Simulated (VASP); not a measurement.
# Ti3Ag in VASP: a series of runs

Runs on Ti3Ag. Level: r2SCAN. Tasks: single point.

All numbers are computed with VASP 6.6.1; they aren't measurements. Logs are shortened: lines on timing, memory, paths and dates and some standing lists are left out, and cuts for length are marked.

## (1) The cell of the first run

Symmetry: Pm-3m, No. 221, cubic system. Conventional cell: a = 4.099 Å, b = 4.099 Å, c = 4.099 Å, α = 90.00°, β = 90.00°, γ = 90.00°. Within 3.8 Å of Ti (site symmetry 4/mmm) lie 8 Ti at 2.90 Å and 4 Ag at 2.90 Å. Ag (site symmetry m-3m) has 12 Ti at 2.90 Å within 3.8 Å.

## (2) Single point, r2SCAN

POSCAR

```
Ti3Ag
1.0
    4.0988070000      0.0000000000      0.0000000000
    0.0000000000      4.0988070000      0.0000000000
    0.0000000000      0.0000000000      4.0988070000
Ti Ag
3 1
Direct
    0.5000000000      0.5000000000      0.0000000000
    0.5000000000      0.0000000000      0.5000000000
    0.0000000000      0.5000000000      0.5000000000
    0.0000000000      0.0000000000      0.0000000000
```

INCAR.step1

```
  PREC = Accurate
  ENCUT = 520
  ISMEAR = -1
  SIGMA = 0.15
  LREAL = False
  LASPH = True
  NELM = 100
  NBANDS = 32
  GGA = PE
  ALGO = Normal
  EDIFF = 1E-4
  LWAVE = True
  LCHARG = False
```

INCAR.step2

```
  PREC = Accurate
  ENCUT = 520
  EDIFF = 1E-6
  ISMEAR = -1
  SIGMA = 0.15
  LREAL = False
  LASPH = True
  NELM = 100
  ALGO = Normal
  ISIF = 2
  LWAVE = False
  LCHARG = True
  METAGGA = R2SCAN
  LMIXTAU = True
  LELF = True
  LVHAR = True
  NBANDS = 32
  ISTART = 1
```

KPOINTS

```
regular mesh
0
Gamma
  6 6 6
```

Potentials or basis: VASP PAW PBE potentials, release 64 (Ti_sv, Ag).

Launch:

```bash
$ cat potpaw_PBE.64/Ti_sv/POTCAR potpaw_PBE.64/Ag/POTCAR > POTCAR
$ cp INCAR.step1 INCAR
$ mpirun -np 1 vasp_std > vasp.out
$ cp INCAR.step2 INCAR
$ mpirun -np 1 vasp_std > vasp.out
```

OUTCAR:

```text
PREC = Accurate
   ENCUT = 520
   EDIFF = 1E-6
   ISMEAR = -1
   LREAL = False
   LASPH = True
   NELM = 100
   ISIF = 2
   METAGGA = R2SCAN
   ISTART = 1

 ion  position               nearest neighbor table
   1  0.500  0.500  0.000-   2 2.90   3 2.90   4 2.90   2 2.90   3 2.90   2 2.90   4 2.90   2 2.90
                             3 2.90   4 2.90   3 2.90   4 2.90
   2  0.500  0.000  0.500-   1 2.90   3 2.90   4 2.90   1 2.90   4 2.90   1 2.90   3 2.90   1 2.90
                             3 2.90   4 2.90   4 2.90   3 2.90
   3  0.000  0.500  0.500-   1 2.90   2 2.90   4 2.90   1 2.90   4 2.90   2 2.90   4 2.90   4 2.90
                             1 2.90   2 2.90   1 2.90   2 2.90
   4  0.000  0.000  0.000-   1 2.90   2 2.90   3 2.90   2 2.90   3 2.90   1 2.90   3 2.90   3 2.90
                             1 2.90   2 2.90   2 2.90   1 2.90

  LATTYP: Found a simple cubic cell.
 ALAT       =     4.0988070000

  Lattice vectors:

 A1 = (   4.0988070000,   0.0000000000,   0.0000000000)
 A2 = (   0.0000000000,   4.0988070000,   0.0000000000)
 A3 = (   0.0000000000,   0.0000000000,   4.0988070000)

Analysis of symmetry for initial positions (statically):
=====================================================================
 Subroutine PRICEL returns:
 Original cell was already a primitive cell.

 Routine SETGRP: Setting up the symmetry group for a
 simple cubic supercell.

 Subroutine GETGRP returns: Found 48 space group operations
 (whereof 48 operations were pure point group operations)
 out of a pool of 48 trial point group operations.

The static configuration has the point symmetry O_h .

Analysis of symmetry for dynamics (positions and initial velocities):
=====================================================================
 Subroutine PRICEL returns:
 Original cell was already a primitive cell.

 Routine SETGRP: Setting up the symmetry group for a
 simple cubic supercell.

 Subroutine GETGRP returns: Found 48 space group operations
 (whereof 48 operations were pure point group operations)
 out of a pool of 48 trial point group operations.

The dynamic configuration has the point symmetry O_h .

 Subroutine INISYM returns: Found 48 space group operations
 (whereof 48 operations are pure point group operations),
 and found     1 'primitive' translations

----------------------------------------------------------------------------------------

                                     Primitive cell

  volume of cell :      68.8609

  direct lattice vectors                    reciprocal lattice vectors
     4.098807000  0.000000000  0.000000000     0.243973429  0.000000000  0.000000000
     0.000000000  4.098807000  0.000000000     0.000000000  0.243973429  0.000000000
     0.000000000  0.000000000  4.098807000     0.000000000  0.000000000  0.243973429

  length of vectors
     4.098807000  4.098807000  4.098807000     0.243973429  0.243973429  0.243973429

  position of ions in fractional coordinates (direct lattice)
     0.500000000  0.500000000  0.000000000
     0.500000000  0.000000000  0.500000000
     0.000000000  0.500000000  0.500000000
     0.000000000  0.000000000  0.000000000

  ion indices of the primitive-cell ions
   primitive index   ion index
                 1           1
                 2           2
                 3           3
                 4           4

----------------------------------------------------------------------------------------

 KPOINTS: regular mesh

Automatic generation of k-mesh.
 Grid dimensions read from file:
 generate k-points for:    6    6    6

 Generating k-lattice:

  Cartesian coordinates                     Fractional coordinates (reciprocal lattice)
     0.040662238  0.000000000  0.000000000     0.166666667  0.000000000  0.000000000
     0.000000000  0.040662238  0.000000000     0.000000000  0.166666667  0.000000000
     0.000000000  0.000000000  0.040662238     0.000000000  0.000000000  0.166666667

  Length of vectors
     0.040662238  0.040662238  0.040662238

  Shift w.r.t. Gamma in fractional coordinates (k-lattice)
     0.000000000  0.000000000  0.000000000

 Subroutine IBZKPT returns following result:
 ===========================================

 Found     20 irreducible k-points:

 Following reciprocal coordinates:
            Coordinates               Weight
  0.000000  0.000000  0.000000      1.000000
  0.166667  0.000000  0.000000      6.000000
  0.333333  0.000000  0.000000      6.000000
  0.500000  0.000000  0.000000      3.000000
  0.166667  0.166667  0.000000     12.000000
  0.333333  0.166667  0.000000     24.000000
[... 12 lines left out ...]
  0.500000  0.500000  0.333333      6.000000
  0.500000  0.500000  0.500000      1.000000
   k-points           NKPTS =     20   k-points in BZ     NKDIM =     20   number of bands    NBANDS=     32
   number of dos      NEDOS =    301   number of ions     NIONS =      4
   total plane-waves  NPLWV =  27000
   dimension x,y,z NGX =    30 NGY =   30 NGZ =   30
   dimension x,y,z NGXF=    60 NGYF=   60 NGZF=   60
   ions per type =               3   1
   NGX,Y,Z   is equivalent  to a cutoff of  12.17, 12.17, 12.17 a.u.
   NGXF,Y,Z  is equivalent  to a cutoff of  24.34, 24.34, 24.34 a.u.
 SYSTEM =  unknown system
   PREC   = accura    normal or accurate (medium, high low for compatibility)
   ISTART =      1    job   : 0-new  1-cont  2-samecut
   ICHARG =      0    charge: 1-file 2-atom 10-const
   ISPIN  =      1    spin polarized calculation?
   LNONCOLLINEAR =      F non collinear calculations
   LSORBIT =      F    spin-orbit coupling
   LASPH  =      T    aspherical Exc in radial PAW
   ENCUT  =  520.0 eV  38.22 Ry    6.18 a.u.   7.62  7.62  7.62*2*pi/ulx,y,z
   NELM   =    100;   NELMIN=  2; NELMDL=  0     # of ELM steps
   EDIFF  = 0.1E-05   stopping-criterion for ELM
   LREAL  =      F    real-space projection
   EDIFFG = 0.1E-04   stopping-criterion for IOM
   NSW    =      0    number of steps for IOM
   IBRION =     -1    ionic relax: 0-MD 1-quasi-New 2-CG
   NFREE  =      0    steps in history (QN), initial steepest desc. (CG)
   ISIF   =      2    stress and relaxation
   ISYM   =      2    0-nonsym 1-usesym 2-fastsym
   POTIM  = 0.5000    time-step for ionic-motion
   TEBEG  =    0.0;   TEEND  =   0.0 temperature during run
   PSTRESS=    0.0 pullay stress
   NELECT =      47.0000    total number of electrons
   NUPDOWN=      -1.0000    fix difference up-down
   EMIN   =  10.00;   EMAX   =-10.00  energy-range for DOS
   EFERMI =   0.00;   METHOD = LEGACY
   ISMEAR =    -1;   SIGMA  =   0.15  broadening in eV -4-tet -1-fermi 0-gaus
   EFERMI_NEDOS =   21; number of points for ismear=-14 and -15
   IALGO  =     38    algorithm
   IMIX   =      4    mixing-type and parameters
     AMIX     =   0.40;   BMIX     =  1.00
     AMIX_MAG =   1.60;   BMIX_MAG =  1.00
  volume/ion in A,a.u.               =      17.22       116.17
  Fermi-wavevector in a.u.,A,eV,Ry     =   1.441396  2.723843 28.267769  2.077622
  Thomas-Fermi vector in A             =   2.560033
   LORBIT       =      0    0 simple, 1 ext, 2 COOP (PROOUT), +10 PAW based schemes
   METAGGA = R2SCAN    functional components
   LHFCALC =     F    Hartree Fock is set to
   AEXX    =    0.0000 exact exchange contribution
   IVDW    =     0    specifies the selected vdW correction
   LEPSILON=     F    determine dielectric tensor
   LRPA    =     F    only Hartree local field effects (RPA)
 non-spin polarized calculation
  energy-cutoff  :      520.00
  volume of cell :       68.86
 maximum number of plane-waves:      1870
   NGX = 15   NGY = 15   NGZ = 15

 number of electron      47.0000034 magnetization

 Free energy of the ion-electron system (eV)
  ---------------------------------------------------
  ext. energy  EPLUGINS =         0.00000000
  ---------------------------------------------------
  free energy    TOTEN  =       -59.98379992 eV

  energy without entropy =      -59.54866494  energy(sigma->0) =      -59.76623243

 E-fermi :   8.4119     XC(G=0): -12.6643

 val. band max:        8.4012010891   @ k =   0.0000   0.0000   0.0000
 cond. band min:       8.4619328785   @ k =   0.3333   0.3333   0.1667
 fundamental gap:      0.0607317894
 Fermi energy:         8.4118873568

 k-point     1 :       0.0000    0.0000    0.0000
  band No.  band energies     occupation
      1     -50.7527      2.00000
      2     -50.6221      2.00000
      3     -50.6221      2.00000
      4     -26.1279      2.00000
      5     -26.1279      2.00000
      6     -26.1279      2.00000
[... 24 lines left out ...]
     31      11.6451      0.00000
     32      11.6451      0.00000

 k-point     2 :       0.1667    0.0000    0.0000
  band No.  band energies     occupation
      1     -50.7450      2.00000
      2     -50.6297      2.00000
      3     -50.6219      2.00000
      4     -26.1101      2.00000
      5     -26.1101      2.00000
      6     -26.1021      2.00000
[... 24 lines left out ...]
     31      11.3784      0.00000
     32      11.6102      0.00000

 k-point     3 :       0.3333    0.0000    0.0000
  band No.  band energies     occupation
      1     -50.7250      2.00000
      2     -50.6495      2.00000
      3     -50.6217      2.00000
      4     -26.0668      2.00000
      5     -26.0668      2.00000
      6     -26.0332      2.00000
[... 24 lines left out ...]
     31      10.7655      0.00000
     32      11.1878      0.00000

 k-point     4 :       0.5000    0.0000    0.0000
  band No.  band energies     occupation
      1     -50.7089      2.00000
      2     -50.6655      2.00000
      3     -50.6216      2.00000
      4     -26.0369      2.00000
      5     -26.0369      2.00000
      6     -25.9752      2.00000
[... 24 lines left out ...]
     31      10.4589      0.00000
     32      10.7242      0.00000

 k-point     5 :       0.1667    0.1667    0.0000
  band No.  band energies     occupation
      1     -50.7377      2.00000
      2     -50.6328      2.00000
      3     -50.6260      2.00000
      4     -26.1208      2.00000
      5     -26.0921      2.00000
      6     -26.0562      2.00000
[... 444 lines left out ...]
     31      11.0186      0.00000
     32      11.0186      0.00000

 k-point    18 :       0.5000    0.3333    0.3333
  band No.  band energies     occupation
      1     -50.6757      2.00000
      2     -50.6648      2.00000
      3     -50.6539      2.00000
      4     -26.1695      2.00000
      5     -26.1092      2.00000
      6     -26.0970      2.00000
[... 24 lines left out ...]
     31      11.1522      0.00000
     32      11.1826      0.00000

 k-point    19 :       0.5000    0.5000    0.3333
  band No.  band energies     occupation
      1     -50.6647      2.00000
      2     -50.6646      2.00000
      3     -50.6646      2.00000
      4     -26.1925      2.00000
      5     -26.1309      2.00000
      6     -26.1021      2.00000
[... 24 lines left out ...]
     31      11.0297      0.00000
     32      11.1128      0.00000

 k-point    20 :       0.5000    0.5000    0.5000
  band No.  band energies     occupation
      1     -50.6646      2.00000
      2     -50.6646      2.00000
      3     -50.6646      2.00000
      4     -26.2290      2.00000
      5     -26.1299      2.00000
      6     -26.1299      2.00000
[... 24 lines left out ...]
     31      10.8334      0.00000
     32      11.0836      0.00000

------------------------ aborting loop because EDIFF is reached ----------------------------------------

  FORCE on cell =-STRESS in cart. coord.  units (eV):
  Direction    XX          YY          ZZ          XY          YZ          ZX
  --------------------------------------------------------------------------------------
  -------------------------------------------------------------------------------------
  Total       -0.4425730     -0.4425730     -0.4425730      0.0000000      0.0000000     -0.0000000
  in kB      -10.2972929    -10.2972929    -10.2972929      0.0000000      0.0000000     -0.0000000
  external PRESSURE =     -10.2972929 kB  Pullay stress =       0.0000000 kB

 VOLUME and BASIS-vectors are now :
 -----------------------------------------------------------------------------
  energy-cutoff  :      520.00
  volume of cell :       68.86
      direct lattice vectors                 reciprocal lattice vectors
     4.098807000  0.000000000  0.000000000     0.243973429  0.000000000  0.000000000
     0.000000000  4.098807000  0.000000000     0.000000000  0.243973429  0.000000000
     0.000000000  0.000000000  4.098807000     0.000000000  0.000000000  0.243973429

 POSITION                                       TOTAL-FORCE (eV/Angst)
 -----------------------------------------------------------------------------------
      2.04940      2.04940      0.00000         0.000000      0.000000      0.000000
      2.04940      0.00000      2.04940         0.000000      0.000000      0.000000
      0.00000      2.04940      2.04940         0.000000      0.000000      0.000000
      0.00000      0.00000      0.00000         0.000000      0.000000      0.000000
 -----------------------------------------------------------------------------------
    total drift:                                0.000000      0.000000     -0.000000

  FREE ENERGIE OF THE ION-ELECTRON SYSTEM (eV)
  ---------------------------------------------------
  free  energy   TOTEN  =       -59.9837999249 eV

  energy  without entropy=      -59.5486649428  energy(sigma->0) =      -59.76623243
```

Run time: 70 s. Hardware: 1 thread of Intel Xeon 6975P-C (Granite Rapids), shared host; peak memory 0.19 GiB.

Results:

```yaml
Free_energy: -59.9838 eV
Pressure: -1.0 GPa
Band_gap_on_the_k_mesh: zero (an odd number of electrons rules out a gap without spin polarisation)
```

Levels at points of the mesh, in eV from the Fermi level:
| k point | band 21 | band 22 | band 23 | band 24 | band 25 | band 26 | band 27 | band 28 |
| --- | --- | --- | --- | --- | --- | --- | --- | --- |
| (0.00, 0.00, 0.00) | -0.57 | -0.57 | -0.01 | -0.01 | 2.35 | 2.35 | 2.35 | 2.38 |
| (0.50, 0.00, 0.00) | -0.70 | -0.70 | -0.65 | 0.78 | 0.78 | 0.93 | 1.25 | 1.80 |
| (0.50, 0.50, 0.00) | -1.38 | -0.73 | -0.41 | -0.03 | -0.03 | 1.06 | 1.06 | 1.82 |
| (0.50, 0.50, 0.50) | -1.13 | -0.04 | -0.04 | -0.04 | 0.51 | 0.83 | 0.83 | 0.83 |

Caveat: the PAW data sets were made with another functional, which shifts forces and pressure a little.

[end of part 1 of 3]
